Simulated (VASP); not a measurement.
A run of VASP 6.6.1 is set up as follows.

INCAR

```
SYSTEM = Ga12Pt7
PREC = Accurate
ENCUT = 520
EDIFF = 1E-6
ISMEAR = -1
SIGMA = 0.05
LREAL = Auto
LASPH = .TRUE.
NELM = 80
ALGO = Fast
ISIF = 2
LWAVE = .FALSE.
LCHARG = .TRUE.
GGA = PE
LELF = .TRUE.
LVHAR = .TRUE.
NBANDS = 128
```

Contents of KPOINTS:

```
regular mesh
0
G
  2 2 3
  0 0 0
```

File POSCAR:

```
Ga12Pt7
1.0
    8.4585197100      0.0000009900      0.0000000000
   -4.2292580000      7.3252940200      0.0000000000
    0.0000000000      0.0000000000      5.1813430000
Pt Ga
7 12
Direct
    0.1676351016      0.3348627137      0.1661121451
    0.3418449479      0.1712478241      0.8398241537
    0.1675493300      0.8331913801      0.1661202511
    0.3336752372      0.6671256684      0.8445152155
    0.8295342888      0.1713672073      0.8401051619
    0.6657448506      0.8332749954      0.1660996000
    0.8294793550      0.6589192414      0.8398880368
    0.0002077115      0.0002981450      0.0073756939
    0.1665716074      0.3329653156      0.6463577107
    0.3442642033      0.1724573315      0.3520757070
   -0.0122314049      0.4942790013      0.0037909090
    0.1666975330      0.8341939338      0.6463115837
    0.3336086183      0.6669297719      0.3633121760
    0.5067211442      0.0133699068      0.0046684807
    0.6668840102      0.3336510907      0.6124554966
    0.8286059901      0.1725619717      0.3522416871
    0.5067125699      0.4941503356      0.0037420800
    0.6676574836      0.8343595933      0.6463052147
    0.8283929027      0.6567144154      0.3522150531
```

Potentials or basis: VASP PAW PBE potentials, release 64 (Pt, Ga_d).

Launch:

```sh
$ cat potpaw_PBE.64/Pt/POTCAR potpaw_PBE.64/Ga_d/POTCAR > POTCAR
$ mpirun -np 1 vasp_std > vasp.out
```

(1) What does it give for the band gap on the k mesh?

(2) Estimate the pressure.

## Answers

(1) none (metal or under the smearing width).

(2) 4.8 GPa.

Caveat: the k mesh is coarse (spacing up to 0.43 Å⁻¹), so the values aren't converged.

Time and hardware: the PBE single point behind this (19 atoms in its input) needed 9.9 min of wall time on one MPI rank of AMD EPYC 9R45 (Zen 5). The host was shared with other jobs.
